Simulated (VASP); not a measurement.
# TaHO2 (C2/m) in VASP: notebook

The runs below take TaHO2 through single point, with PBE.

All numbers are computed with VASP 6.6.1; they aren't measurements. Logs are shortened: lines on timing, memory, paths and dates and some standing lists are left out, and cuts for length are marked.

## 1. The cell of the first run

It takes space group C2/m (No. 12, monoclinic). The conventional cell has a = 8.719 Å, b = 3.451 Å, c = 5.034 Å, α = 90.00°, β = 97.60°, γ = 90.00°. H (site symmetry 2/m) has 2 O at 1.35 Å within 1.8 Å. Within 3.1 Å of Ta (site symmetry 2/m) lie 4 O at 2.26 Å and 4 H at 3.05 Å. O (site symmetry m) has 1 H at 1.35 Å within 1.8 Å.

## 2. Single point, PBE (Au replaced by Ta, lengths x 1.068, strained)

INCAR

```
SYSTEM = TaHO2
  PREC = Accurate
  ENCUT = 520
  EDIFF = 1E-6
  ISMEAR = 0
  SIGMA = 0.1
  LREAL = .False.
  LASPH = .True.
  NELM = 100
  ALGO = Normal
  ISIF = 2
  LWAVE = .False.
  LCHARG = .False.
  GGA = PE
  NBANDS = 20
```

KPOINTS

```
Automatic mesh
0
Gamma
  6 6 4
  0 0 0
```

POSCAR

```
TaHO2
1.0
    4.3593816596     -1.7253830723      0.0000000000
    4.3593816596      1.7253830723      0.0000000000
   -0.6658685334      0.0000000000      4.9901017009
H Ta O
1 1 2
Direct
    0.0000000000      0.0000000000      0.5000000000
    0.5000000000      0.5000000000      0.0000000000
    0.0722500000      0.0722500000      0.7535000000
    0.9277500000      0.9277500000      0.2465000000
```

Potentials or basis: VASP PAW PBE potentials, release 64 (H, Ta_pv, O).

On the command line:

```bash
$ cat potpaw_PBE.64/H/POTCAR potpaw_PBE.64/Ta_pv/POTCAR potpaw_PBE.64/O/POTCAR > POTCAR
$ mpirun -np 1 vasp_std > vasp.out
```

OUTCAR:

```text
SYSTEM = TaHO2
   PREC = Accurate
   ENCUT = 520
   EDIFF = 1E-6
   ISMEAR = 0
   LREAL = .False.
   LASPH = .True.
   NELM = 100
   ISIF = 2
   GGA = PE

 ion  position               nearest neighbor table
   1  0.000  0.000  0.500-   3 1.35   4 1.35
   2  0.500  0.500  0.000-   3 2.26   3 2.26   4 2.26   4 2.26
   3  0.072  0.072  0.754-   1 1.35   2 2.26   2 2.26
   4  0.928  0.928  0.246-   1 1.35   2 2.26   2 2.26

  LATTYP: Found a base centered monoclinic cell.
 ALAT       =     8.7187633192
 B/A-ratio  =     0.3957861933
 C/A-ratio  =     0.5774135090
 COS(beta)  =    -0.1322655260

  Lattice vectors:

 A1 = (   4.3593816596,  -1.7253830723,   0.0000000000)
 A2 = (   4.3593816596,   1.7253830723,   0.0000000000)
 A3 = (  -0.6658685334,   0.0000000000,   4.9901017009)

Analysis of symmetry for initial positions (statically):
=====================================================================
 Subroutine PRICEL returns:
 Original cell was already a primitive cell.

 Routine SETGRP: Setting up the symmetry group for a
 base centered monoclinic supercell.

 Subroutine GETGRP returns: Found  4 space group operations
 (whereof  4 operations were pure point group operations)
 out of a pool of  4 trial point group operations.

The static configuration has the point symmetry C_2h.

Analysis of symmetry for dynamics (positions and initial velocities):
=====================================================================
 Subroutine PRICEL returns:
 Original cell was already a primitive cell.

 Routine SETGRP: Setting up the symmetry group for a
 base centered monoclinic supercell.

 Subroutine GETGRP returns: Found  4 space group operations
 (whereof  4 operations were pure point group operations)
 out of a pool of  4 trial point group operations.

The dynamic configuration has the point symmetry C_2h.

 Subroutine INISYM returns: Found  4 space group operations
 (whereof  4 operations are pure point group operations),
 and found     1 'primitive' translations

----------------------------------------------------------------------------------------

                                     Primitive cell

  volume of cell :      75.0671

  direct lattice vectors                    reciprocal lattice vectors
     4.359381660 -1.725383072  0.000000000     0.114695165 -0.289790718  0.015304678
     4.359381660  1.725383072  0.000000000     0.114695165  0.289790718  0.015304678
    -0.665868533  0.000000000  4.990101701     0.000000000  0.000000000  0.200396717

[... 87 lines left out ...]
   EDIFF  = 0.1E-05   stopping-criterion for ELM
   LREAL  =      F    real-space projection
   EDIFFG = 0.1E-04   stopping-criterion for IOM
   NSW    =      0    number of steps for IOM
   IBRION =     -1    ionic relax: 0-MD 1-quasi-New 2-CG
   NFREE  =      0    steps in history (QN), initial steepest desc. (CG)
   ISIF   =      2    stress and relaxation
   ISYM   =      2    0-nonsym 1-usesym 2-fastsym
   POTIM  = 0.5000    time-step for ionic-motion
   TEBEG  =    0.0;   TEEND  =   0.0 temperature during run
   PSTRESS=    0.0 pullay stress
   NELECT =      24.0000    total number of electrons
   NUPDOWN=      -1.0000    fix difference up-down
   EMIN   =  10.00;   EMAX   =-10.00  energy-range for DOS
   EFERMI =   0.00;   METHOD = LEGACY
   ISMEAR =     0;   SIGMA  =   0.10  broadening in eV -4-tet -1-fermi 0-gaus
   EFERMI_NEDOS =   21; number of points for ismear=-14 and -15
   IALGO  =     38    algorithm
   IMIX   =      4    mixing-type and parameters
     AMIX     =   0.40;   BMIX     =  1.00
     AMIX_MAG =   1.60;   BMIX_MAG =  1.00
  volume/ion in A,a.u.               =      18.77       126.64
  Fermi-wavevector in a.u.,A,eV,Ry     =   1.119426  2.115408 17.049652  1.253114
  Thomas-Fermi vector in A             =   2.256065
   LORBIT       =      0    0 simple, 1 ext, 2 COOP (PROOUT), +10 PAW based schemes
   GGA     = PE    functional components
   LHFCALC =     F    Hartree Fock is set to
   AEXX    =    0.0000 exact exchange contribution
   IVDW    =     0    specifies the selected vdW correction
   LEPSILON=     F    determine dielectric tensor
   LRPA    =     F    only Hartree local field effects (RPA)
 non-spin polarized calculation
 Gauss-broadening in eV      SIGMA  =   0.10
  energy-cutoff  :      520.00
  volume of cell :       75.07
 maximum number of plane-waves:      2043
   NGX = 17   NGY = 17   NGZ = 19

 number of electron      23.9999999 magnetization

 Free energy of the ion-electron system (eV)
  ---------------------------------------------------
  ext. energy  EPLUGINS =         0.00000000
  ---------------------------------------------------
  free energy    TOTEN  =       -27.70930110 eV

  energy without entropy =      -27.67302537  energy(sigma->0) =      -27.69116323

 E-fermi :   0.6649     XC(G=0):  -8.0073

 val. band max:        0.6641820259   @ k =   0.5000   0.5000   0.0000
 cond. band min:       0.6664662715   @ k =   0.5000   0.1667   0.2500
 fundamental gap:      0.0022842456
 Fermi energy:         0.6648879818

 k-point     1 :       0.0000    0.0000    0.0000
  band No.  band energies     occupation
      1     -36.1348      2.00000
      2     -36.0831      2.00000
      3     -35.7464      2.00000
      4     -18.8902      2.00000
      5     -17.6823      2.00000
      6      -7.3676      2.00000
[... 541 lines left out ...]
     19       8.3357      0.00000
     20       8.6517      0.00000

 [... further k-points ...]

------------------------ aborting loop because EDIFF is reached ----------------------------------------

  FORCE on cell =-STRESS in cart. coord.  units (eV):
  Direction    XX          YY          ZZ          XY          YZ          ZX
  --------------------------------------------------------------------------------------
  -------------------------------------------------------------------------------------
  Total       -4.0804606    -16.1758888    -11.1452311      0.0000000      0.0000000      3.0934832
  in kB      -87.0903329   -345.2462069   -237.8755698      0.0000000      0.0000000     66.0250171
  external PRESSURE =    -223.4040365 kB  Pullay stress =       0.0000000 kB

 VOLUME and BASIS-vectors are now :
 -----------------------------------------------------------------------------
  energy-cutoff  :      520.00
  volume of cell :       75.07
      direct lattice vectors                 reciprocal lattice vectors
     4.359381660 -1.725383072  0.000000000     0.114695165 -0.289790718  0.015304678
     4.359381660  1.725383072  0.000000000     0.114695165  0.289790718  0.015304678
    -0.665868533  0.000000000  4.990101701     0.000000000  0.000000000  0.200396717

 POSITION                                       TOTAL-FORCE (eV/Angst)
 -----------------------------------------------------------------------------------
     -0.33293      0.00000      2.49505         0.000000      0.000000      0.000000
      4.35938      0.00000      0.00000         0.000000      0.000000      0.000000
      0.12820      0.00000      3.76004        -2.735369      0.000000      1.113051
      7.92470      0.00000      1.23006         2.735369      0.000000     -1.113051
 -----------------------------------------------------------------------------------
    total drift:                                0.000000     -0.000000     -0.000000

  FREE ENERGIE OF THE ION-ELECTRON SYSTEM (eV)
  ---------------------------------------------------
  free  energy   TOTEN  =       -27.7093010955 eV

  energy  without entropy=      -27.6730253670  energy(sigma->0) =      -27.69116323
```

OSZICAR:

```text
N       E                     dE             d eps       ncg     rms          rms(c)
DAV:   1     0.160400932466E+03    0.16040E+03   -0.12764E+04  1880   0.109E+03
DAV:   2    -0.237058626803E+02   -0.18411E+03   -0.17973E+03  2412   0.284E+02
DAV:   3    -0.334888737251E+02   -0.97830E+01   -0.96919E+01  2244   0.653E+01
DAV:   4    -0.335941089526E+02   -0.10524E+00   -0.10485E+00  2228   0.751E+00
DAV:   5    -0.335951785001E+02   -0.10695E-02   -0.10693E-02  2204   0.727E-01    0.150E+01
DAV:   6    -0.284070916163E+02    0.51881E+01   -0.36996E+01  2144   0.327E+01    0.839E+00
DAV:   7    -0.277740831436E+02    0.63301E+00   -0.55202E+00  2184   0.117E+01    0.375E+00
DAV:   8    -0.277600767572E+02    0.14006E-01   -0.11001E+00  2188   0.586E+00    0.143E+00
DAV:   9    -0.277098103774E+02    0.50266E-01   -0.18406E-01  2128   0.226E+00    0.405E-01
DAV:  10    -0.277087356849E+02    0.10747E-02   -0.12089E-02  2260   0.713E-01    0.215E-01
DAV:  11    -0.277093051360E+02   -0.56945E-03   -0.10618E-03  2320   0.202E-01    0.129E-01
DAV:  12    -0.277093013359E+02    0.38001E-05   -0.12348E-03  2280   0.168E-01    0.506E-02
DAV:  13    -0.277092971664E+02    0.41695E-05   -0.22861E-04  2064   0.842E-02    0.632E-03
DAV:  14    -0.277093001358E+02   -0.29693E-05   -0.83556E-06  2232   0.183E-02    0.322E-03
DAV:  15    -0.277093010955E+02   -0.95975E-06   -0.12030E-06  1796   0.672E-03
   1 F= -.27709301E+02 E0= -.27691163E+02  d E =-.362757E-01
```

It took 49 s on 1 thread of Intel Xeon Platinum 8488C (Sapphire Rapids), shared host; peak memory 0.26 GiB.

Results:

* Free energy: -27.7093 eV
* Pressure: -22.3 GPa
* Largest force: 2.953 eV/Å
* Band gap on the k mesh: zero (bands 12 and 13 overlap by 0.31 eV)

Forces in eV/Å, atoms in the order of the input:
```
H    0.000  0.000  0.000
Ta   0.000  0.000  0.000
O   -2.735  0.000  1.113
O    2.735  0.000 -1.113
```

Stress tensor (GPa, compression positive):
```
 -8.71   0.00   6.60
  0.00 -34.52   0.00
  6.60   0.00 -23.79
```

Levels at points of the mesh, in eV from the Fermi level:
```tsv
k point	band 8	band 9	band 10	band 11	band 12	band 13	band 14	band 15	band 16	band 17
(0.00, 0.00, 0.00)	-4.74	-3.85	-3.64	-3.40	-1.37	-0.14	0.60	0.73	2.53	4.08
(0.50, 0.00, 0.00)	-4.47	-4.33	-4.15	-3.62	-0.13	0.03	0.78	1.14	3.47	3.93
(0.50, 0.50, 0.00)	-4.73	-4.28	-3.89	-3.47	-0.18	0.00	0.74	0.91	3.04	3.29
(0.00, 0.00, 0.50)	-5.56	-4.23	-3.57	-3.21	-0.90	0.12	0.59	1.04	2.93	3.87
(0.50, 0.00, 0.50)	-4.67	-4.39	-4.08	-3.40	-0.07	0.04	0.30	1.17	3.12	4.73
(0.50, 0.50, 0.50)	-5.55	-3.95	-3.60	-3.44	-0.07	0.10	0.72	1.10	3.26	3.98
```

Caveat: the cell differs from its parent crystal (Au replaced by Ta, lengths x 1.068, strained); the stress differs along the axes, from -35 to -9 GPa; spin-orbit coupling is left out, which moves the levels of the heavy elements; forces of over 1 eV/Å act on the atoms, so gaps and moduli don't describe the material at rest.

## 3. Single point, PBE (Au replaced by Ta, lengths x 1.068, strained)

INCAR

```
  PREC = Accurate
  ENCUT = 520
  EDIFF = 1E-6
  ISMEAR = 0
  SIGMA = 0.1
  LREAL = F
  LASPH = T
  NELM = 100
  ALGO = Normal
  ISIF = 2
  LWAVE = F
  LCHARG = F
  GGA = PE
  NBANDS = 20
```

KPOINTS

```
regular mesh
0
Gamma
  14 14 8
```

POSCAR is that of step 2.

Potentials or basis: VASP PAW PBE potentials, release 64 (H, Ta_pv, O).

On the command line:

```bash
$ cat potpaw_PBE.64/H/POTCAR potpaw_PBE.64/Ta_pv/POTCAR potpaw_PBE.64/O/POTCAR > POTCAR
$ mpirun -np 1 vasp_std > vasp.out
```

Run time: 5.9 min. Hardware: 1 thread of Intel Xeon Platinum 8488C (Sapphire Rapids), shared host; peak memory 0.7 GiB.

Results (log left out):

| Property | Result |
| --- | --- |
| Free energy | -27.7039 eV |
| Pressure | -22.4 GPa |
| Largest force | 2.966 eV/Å |
| Band gap on the k mesh | zero (bands 12 and 13 overlap by 0.32 eV) |

Forces on the atoms (eV/Å):
```
H    0.000  0.000  0.000
Ta   0.000  0.000  0.000
O   -2.744  0.000  1.126
O    2.744  0.000 -1.126
```

Stress tensor (GPa, compression positive):
```
 -8.81   0.00   6.70
  0.00 -34.43   0.00
  6.70   0.00 -23.86
```

Levels at points of the mesh, in eV from the Fermi level:
```tsv
k point	band 10	band 11	band 12	band 13	band 14	band 15
(0.00, 0.00, 0.00)	-3.64	-3.40	-1.37	-0.15	0.60	0.73
(0.50, 0.00, 0.00)	-4.16	-3.62	-0.13	0.03	0.78	1.13
(0.50, 0.50, 0.00)	-3.89	-3.47	-0.18	0.00	0.74	0.91
(0.00, 0.00, 0.50)	-3.57	-3.21	-0.90	0.11	0.59	1.04
(0.50, 0.00, 0.50)	-4.09	-3.40	-0.08	0.04	0.30	1.17
(0.50, 0.50, 0.50)	-3.61	-3.44	-0.06	0.09	0.72	1.09
```

Caveat: the cell differs from its parent crystal (Au replaced by Ta, lengths x 1.068, strained); the stress differs along the axes, from -34 to -9 GPa; spin-orbit coupling is left out, which moves the levels of the heavy elements; forces of over 1 eV/Å act on the atoms, so gaps and moduli don't describe the material at rest.
